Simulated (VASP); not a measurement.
# Sr2CdPt2 (Immm) in VASP: single point with PBEsol

Aim: the single point of Sr2CdPt2 with PBEsol.

All numbers are computed with VASP 6.6.1; they aren't measurements. Logs are shortened: lines on timing, memory, paths and dates and some standing lists are left out, and cuts for length are marked.

## 1. The cell of the first run

The structure is orthorhombic, space group Immm (No. 71). Conventional cell: a = 4.527 Å, b = 5.869 Å, c = 9.085 Å, α = 90.00°, β = 90.00°, γ = 90.00°. Sr (site symmetry mm2) has 6 Pt at 3.15 to 3.20 Å and 4 Cd at 3.45 to 3.54 Å and 5 Sr at 3.64 to 3.82 Å within 4.1 Å. Cd (site symmetry mmm) has 4 Pt at 2.76 Å and 8 Sr at 3.45 to 3.54 Å within 3.6 Å. Within 3.6 Å of Pt (site symmetry m2m) lie 2 Pt at 2.70 to 3.17 Å and 2 Cd at 2.76 Å and 6 Sr at 3.15 to 3.20 Å.

## 2. Single point, PBEsol

INCAR reads:

```
SYSTEM = Sr2CdPt2
PREC = Accurate
ENCUT = 520
EDIFF = 1E-6
ISMEAR = 0
SIGMA = 0.1
LREAL = .FALSE.
LASPH = .TRUE.
NELM = 100
ALGO = Normal
ISIF = 2
LWAVE = .FALSE.
LCHARG = .FALSE.
GGA = PS
NBANDS = 34
```

KPOINTS reads:

```
regular mesh
0
G
  10 10 10
  0 0 0
```

POSCAR reads:

```
Sr2CdPt2
1.0
   -2.2634515228      2.9344316788      4.5424814401
    2.2634515228     -2.9344316788      4.5424814401
    2.2634515228      2.9344316788     -4.5424814401
Sr Cd Pt
2 1 2
Direct
    0.7000825006      0.2000825006      0.5000000000
    0.2999174994      0.7999174994      0.5000000000
    0.0000000000      0.0000000000      0.0000000000
    0.7296710606      0.5000000000      0.2296710606
    0.2703289394      0.5000000000      0.7703289394
```

Potentials or basis: VASP PAW PBE potentials, release 64 (Sr_sv, Cd, Pt).

On the command line:

```bash
cat potpaw_PBE.64/Sr_sv/POTCAR potpaw_PBE.64/Cd/POTCAR potpaw_PBE.64/Pt/POTCAR > POTCAR
mpirun -np 1 vasp_std > vasp.out
```

OUTCAR:

```text
SYSTEM = Sr2CdPt2
   PREC = Accurate
   ENCUT = 520
   EDIFF = 1E-6
   ISMEAR = 0
   LREAL = .FALSE.
   LASPH = .TRUE.
   NELM = 100
   ISIF = 2
   GGA = PS

 ion  position               nearest neighbor table
   1  0.700  0.200  0.500-   4 3.15   5 3.15   4 3.20   5 3.20   4 3.20   5 3.20   3 3.45   3 3.45
                             3 3.54   3 3.54   2 3.64   2 3.82   2 3.82   2 3.82   2 3.82
   2  0.300  0.800  0.500-   5 3.15   4 3.15   4 3.20   5 3.20   5 3.20   4 3.20   3 3.45   3 3.45
                             3 3.54   3 3.54   1 3.64   1 3.82   1 3.82   1 3.82   1 3.82
   3  0.000  0.000  0.000-   5 2.76   4 2.76   5 2.76   4 2.76   1 3.45   2 3.45   1 3.45   2 3.45
                             2 3.54   1 3.54   2 3.54   1 3.54
   4  0.730  0.500  0.230-   5 2.70   3 2.76   3 2.76   1 3.15   2 3.15   5 3.17   1 3.20   2 3.20
                             2 3.20   1 3.20
   5  0.270  0.500  0.770-   4 2.70   3 2.76   3 2.76   2 3.15   1 3.15   4 3.17   2 3.20   1 3.20
                             1 3.20   2 3.20

  LATTYP: Found a body centered orthorhombic cell.
 ALAT       =     4.5269030456
 B/A-ratio  =     1.2964411428
 C/A-ratio  =     2.0068825837

  Lattice vectors:

 A1 = (  -2.2634515228,   2.9344316788,   4.5424814401)
 A2 = (   2.2634515228,  -2.9344316788,   4.5424814401)
 A3 = (   2.2634515228,   2.9344316788,  -4.5424814401)

Analysis of symmetry for initial positions (statically):
=====================================================================
 Subroutine PRICEL returns:
 Original cell was already a primitive cell.

 Routine SETGRP: Setting up the symmetry group for a
 body centered orthorhombic supercell.

 Subroutine GETGRP returns: Found  8 space group operations
 (whereof  8 operations were pure point group operations)
 out of a pool of  8 trial point group operations.

The static configuration has the point symmetry D_2h.

Analysis of symmetry for dynamics (positions and initial velocities):
=====================================================================
 Subroutine PRICEL returns:
 Original cell was already a primitive cell.

 Routine SETGRP: Setting up the symmetry group for a
 body centered orthorhombic supercell.

 Subroutine GETGRP returns: Found  8 space group operations
 (whereof  8 operations were pure point group operations)
 out of a pool of  8 trial point group operations.

The dynamic configuration has the point symmetry D_2h.

 Subroutine INISYM returns: Found  8 space group operations
 (whereof  8 operations are pure point group operations),
 and found     1 'primitive' translations

----------------------------------------------------------------------------------------

                                     Primitive cell

  volume of cell :     120.6836

  direct lattice vectors                    reciprocal lattice vectors
    -2.263451523  2.934431679  4.542481440     0.000000000  0.170390745  0.110071996
     2.263451523 -2.934431679  4.542481440     0.220901572  0.000000000  0.110071996
     2.263451523  2.934431679 -4.542481440     0.220901572  0.170390745  0.000000000

  length of vectors
     5.862443152  5.862443152  5.862443152     0.202851794  0.246806298  0.278981201

  position of ions in fractional coordinates (direct lattice)
     0.700082501  0.200082501  0.500000000
     0.299917499  0.799917499  0.500000000
     0.000000000  0.000000000  0.000000000
     0.729671061  0.500000000  0.229671061
     0.270328939  0.500000000  0.770328939

  ion indices of the primitive-cell ions
   primitive index   ion index
                 1           1
                 2           2
                 3           3
                 4           4
                 5           5

----------------------------------------------------------------------------------------

 KPOINTS: regular mesh

Automatic generation of k-mesh.
 Grid dimensions read from file:
 generate k-points for:   10   10   10

 Generating k-lattice:

  Cartesian coordinates                     Fractional coordinates (reciprocal lattice)
     0.000000000  0.017039075  0.011007200     0.100000000  0.000000000  0.000000000
     0.022090157  0.000000000  0.011007200     0.000000000  0.100000000  0.000000000
     0.022090157  0.017039075  0.000000000     0.000000000  0.000000000  0.100000000

  Length of vectors
     0.020285179  0.024680630  0.027898120

  Shift w.r.t. Gamma in fractional coordinates (k-lattice)
     0.000000000  0.000000000  0.000000000

 Subroutine IBZKPT returns following result:
 ===========================================

 Found    171 irreducible k-points:

 Following reciprocal coordinates:
            Coordinates               Weight
  0.000000  0.000000  0.000000      1.000000
  0.100000 -0.000000  0.000000      4.000000
  0.200000 -0.000000  0.000000      4.000000
  0.300000 -0.000000  0.000000      4.000000
  0.400000  0.000000  0.000000      4.000000
  0.500000 -0.000000  0.000000      2.000000
[... 16 lines left out ...]
 -0.400000  0.200000 -0.000000      8.000000
 -0.300000  0.200000 -0.000000      8.000000
 [... further k-points ...]
   k-points           NKPTS =    171   k-points in BZ     NKDIM =    171   number of bands    NBANDS=     34
   number of dos      NEDOS =    301   number of ions     NIONS =      5
   total plane-waves  NPLWV = 110592
   dimension x,y,z NGX =    48 NGY =   48 NGZ =   48
   dimension x,y,z NGXF=    96 NGYF=   96 NGZF=   96
   ions per type =               2   1   2
   NGX,Y,Z   is equivalent  to a cutoff of  13.61, 13.61, 13.61 a.u.
   NGXF,Y,Z  is equivalent  to a cutoff of  27.22, 27.22, 27.22 a.u.
 SYSTEM =  Sr2CdPt2
   PREC   = accura    normal or accurate (medium, high low for compatibility)
   ISTART =      0    job   : 0-new  1-cont  2-samecut
   ICHARG =      2    charge: 1-file 2-atom 10-const
   ISPIN  =      1    spin polarized calculation?
   LNONCOLLINEAR =      F non collinear calculations
   LSORBIT =      F    spin-orbit coupling
   LASPH  =      T    aspherical Exc in radial PAW
   ENCUT  =  520.0 eV  38.22 Ry    6.18 a.u.  10.90 10.90 10.90*2*pi/ulx,y,z
   NELM   =    100;   NELMIN=  2; NELMDL= -5     # of ELM steps
   EDIFF  = 0.1E-05   stopping-criterion for ELM
   LREAL  =      F    real-space projection
   EDIFFG = 0.1E-04   stopping-criterion for IOM
   NSW    =      0    number of steps for IOM
   IBRION =     -1    ionic relax: 0-MD 1-quasi-New 2-CG
   NFREE  =      0    steps in history (QN), initial steepest desc. (CG)
   ISIF   =      2    stress and relaxation
   ISYM   =      2    0-nonsym 1-usesym 2-fastsym
   POTIM  = 0.5000    time-step for ionic-motion
   TEBEG  =    0.0;   TEEND  =   0.0 temperature during run
   PSTRESS=    0.0 pullay stress
   NELECT =      52.0000    total number of electrons
   NUPDOWN=      -1.0000    fix difference up-down
   EMIN   =  10.00;   EMAX   =-10.00  energy-range for DOS
   EFERMI =   0.00;   METHOD = LEGACY
   ISMEAR =     0;   SIGMA  =   0.10  broadening in eV -4-tet -1-fermi 0-gaus
   EFERMI_NEDOS =   21; number of points for ismear=-14 and -15
   IALGO  =     38    algorithm
   IMIX   =      4    mixing-type and parameters
     AMIX     =   0.40;   BMIX     =  1.00
     AMIX_MAG =   1.60;   BMIX_MAG =  1.00
  volume/ion in A,a.u.               =      24.14       162.88
  Fermi-wavevector in a.u.,A,eV,Ry     =   1.236497  2.336641 20.802294  1.528925
  Thomas-Fermi vector in A             =   2.371103
   LORBIT       =      0    0 simple, 1 ext, 2 COOP (PROOUT), +10 PAW based schemes
   GGA     = PS    functional components
   LHFCALC =     F    Hartree Fock is set to
   AEXX    =    0.0000 exact exchange contribution
   IVDW    =     0    specifies the selected vdW correction
   LEPSILON=     F    determine dielectric tensor
   LRPA    =     F    only Hartree local field effects (RPA)
 non-spin polarized calculation
 Gauss-broadening in eV      SIGMA  =   0.10
  energy-cutoff  :      520.00
  volume of cell :      120.68
 maximum number of plane-waves:      3273
 NGX is ok and might be reduce to    48
   NGX = 21   NGY = 21   NGZ = 21

 number of electron      51.9999999 magnetization

 Free energy of the ion-electron system (eV)
  ---------------------------------------------------
  ext. energy  EPLUGINS =         0.00000000
  ---------------------------------------------------
  free energy    TOTEN  =       -22.29381747 eV

  energy without entropy =      -22.28214717  energy(sigma->0) =      -22.28798232

 E-fermi :   4.7194     XC(G=0): -10.5659

 val. band max:        4.7179325543   @ k =   0.4000   0.2000   0.1000
 cond. band min:       4.7285443303   @ k =  -0.1000  -0.2000   0.1000
 fundamental gap:      0.0106117760
 Fermi energy:         4.7194210254

 k-point     1 :       0.0000    0.0000    0.0000
  band No.  band energies     occupation
      1     -30.3775      2.00000
      2     -30.3118      2.00000
      3     -12.7076      2.00000
      4     -12.5530      2.00000
      5     -12.5206      2.00000
      6     -12.3689      2.00000
[... 26 lines left out ...]
     33       9.4025      0.00000
     34      10.0721      0.00000

 k-point     2 :       0.1000   -0.0000    0.0000
  band No.  band energies     occupation
      1     -30.3760      2.00000
      2     -30.3132      2.00000
      3     -12.7015      2.00000
      4     -12.5581      2.00000
      5     -12.5164      2.00000
      6     -12.3766      2.00000
[... 26 lines left out ...]
     33       9.3866      0.00000
     34       9.8793      0.00000

 k-point     3 :       0.2000   -0.0000    0.0000
  band No.  band energies     occupation
      1     -30.3717      2.00000
      2     -30.3173      2.00000
      3     -12.6842      2.00000
      4     -12.5707      2.00000
      5     -12.5043      2.00000
      6     -12.4006      2.00000
[... 26 lines left out ...]
     33       9.3193      0.00000
     34       9.3362      0.00000

 k-point     4 :       0.3000   -0.0000    0.0000
  band No.  band energies     occupation
      1     -30.3652      2.00000
      2     -30.3235      2.00000
      3     -12.6594      2.00000
      4     -12.5850      2.00000
      5     -12.4859      2.00000
      6     -12.4358      2.00000
[... 26 lines left out ...]
     33       8.9865      0.00000
     34       9.1763      0.00000

 k-point     5 :       0.4000    0.0000    0.0000
  band No.  band energies     occupation
      1     -30.3580      2.00000
      2     -30.3304      2.00000
      3     -12.6338      2.00000
      4     -12.5957      2.00000
      5     -12.4701      2.00000
      6     -12.4639      2.00000
[... 621 lines left out ...]
 k-point    22 :       0.5000    0.2000    0.0000
  band No.  band energies     occupation
      1     -30.3531      2.00000
      2     -30.3335      2.00000
      3     -12.6583      2.00000
      4     -12.6174      2.00000
      5     -12.5601      2.00000
      6     -12.3949      2.00000
[... 26 lines left out ...]
     33       8.9334      0.00000
     34       9.5264      0.00000

 k-point    23 :      -0.4000    0.2000   -0.0000
  band No.  band energies     occupation
      1     -30.3583      2.00000
      2     -30.3285      2.00000
      3     -12.6412      2.00000
      4     -12.6332      2.00000
      5     -12.5399      2.00000
      6     -12.4192      2.00000
[... 26 lines left out ...]
     33       9.0173      0.00000
     34       9.6000      0.00000

 k-point    24 :      -0.3000    0.2000   -0.0000
  band No.  band energies     occupation
      1     -30.3640      2.00000
      2     -30.3230      2.00000
      3     -12.6585      2.00000
      4     -12.6056      2.00000
      5     -12.5092      2.00000
      6     -12.4560      2.00000
[... 26 lines left out ...]
     33       9.4623      0.00000
     34       9.6767      0.00000

 [... further k-points ...]

------------------------ aborting loop because EDIFF is reached ----------------------------------------

  FORCE on cell =-STRESS in cart. coord.  units (eV):
  Direction    XX          YY          ZZ          XY          YZ          ZX
  --------------------------------------------------------------------------------------
  -------------------------------------------------------------------------------------
  Total        0.3109459      0.1747782      0.1532337      0.0000000      0.0000000      0.0000000
  in kB        4.1280704      2.3203288      2.0343073      0.0000000      0.0000000      0.0000000
  external PRESSURE =       2.8275688 kB  Pullay stress =       0.0000000 kB

 VOLUME and BASIS-vectors are now :
 -----------------------------------------------------------------------------
  energy-cutoff  :      520.00
  volume of cell :      120.68
      direct lattice vectors                 reciprocal lattice vectors
    -2.263451523  2.934431679  4.542481440     0.000000000  0.170390745  0.110071996
     2.263451523 -2.934431679  4.542481440     0.220901572  0.000000000  0.110071996
     2.263451523  2.934431679 -4.542481440     0.220901572  0.170390745  0.000000000

 POSITION                                       TOTAL-FORCE (eV/Angst)
 -----------------------------------------------------------------------------------
      0.00000      2.93443      1.81774         0.000000     -0.000000      0.001232
      2.26345      0.00000      2.72474        -0.000000      0.000000     -0.001232
      0.00000      0.00000      0.00000         0.000000      0.000000      0.000000
      0.00000      1.34791      4.54248         0.000000     -0.039113     -0.000000
      2.26345      1.58652      0.00000        -0.000000      0.039113      0.000000
 -----------------------------------------------------------------------------------
    total drift:                               -0.000000     -0.000000      0.000000

  FREE ENERGIE OF THE ION-ELECTRON SYSTEM (eV)
  ---------------------------------------------------
  free  energy   TOTEN  =       -22.2938174718 eV

  energy  without entropy=      -22.2821471730  energy(sigma->0) =      -22.28798232
```

It took 9.4 min on 1 thread of Intel Xeon 6975P-C (Granite Rapids), shared host; peak memory 0.82 GiB.

What came out:

```yaml
Free_energy: -22.2938 eV
Pressure: 0.3 GPa
Largest_force: 0.039 eV/Å
Band_gap_on_the_k_mesh: zero (bands 26 and 27 overlap by 1.27 eV)
```

Forces in eV/Å, atoms in the order of the input:
```
Sr   0.000  0.000  0.001
Sr   0.000  0.000 -0.001
Cd   0.000  0.000  0.000
Pt   0.000 -0.039  0.000
Pt   0.000  0.039  0.000
```

Stress tensor (GPa, compression positive):
```
0.41 0.00 0.00
0.00 0.23 0.00
0.00 0.00 0.20
```

Caveat: the PAW data sets were made with another functional, which shifts forces and pressure a little; spin-orbit coupling is left out, which moves the levels of the heavy elements.
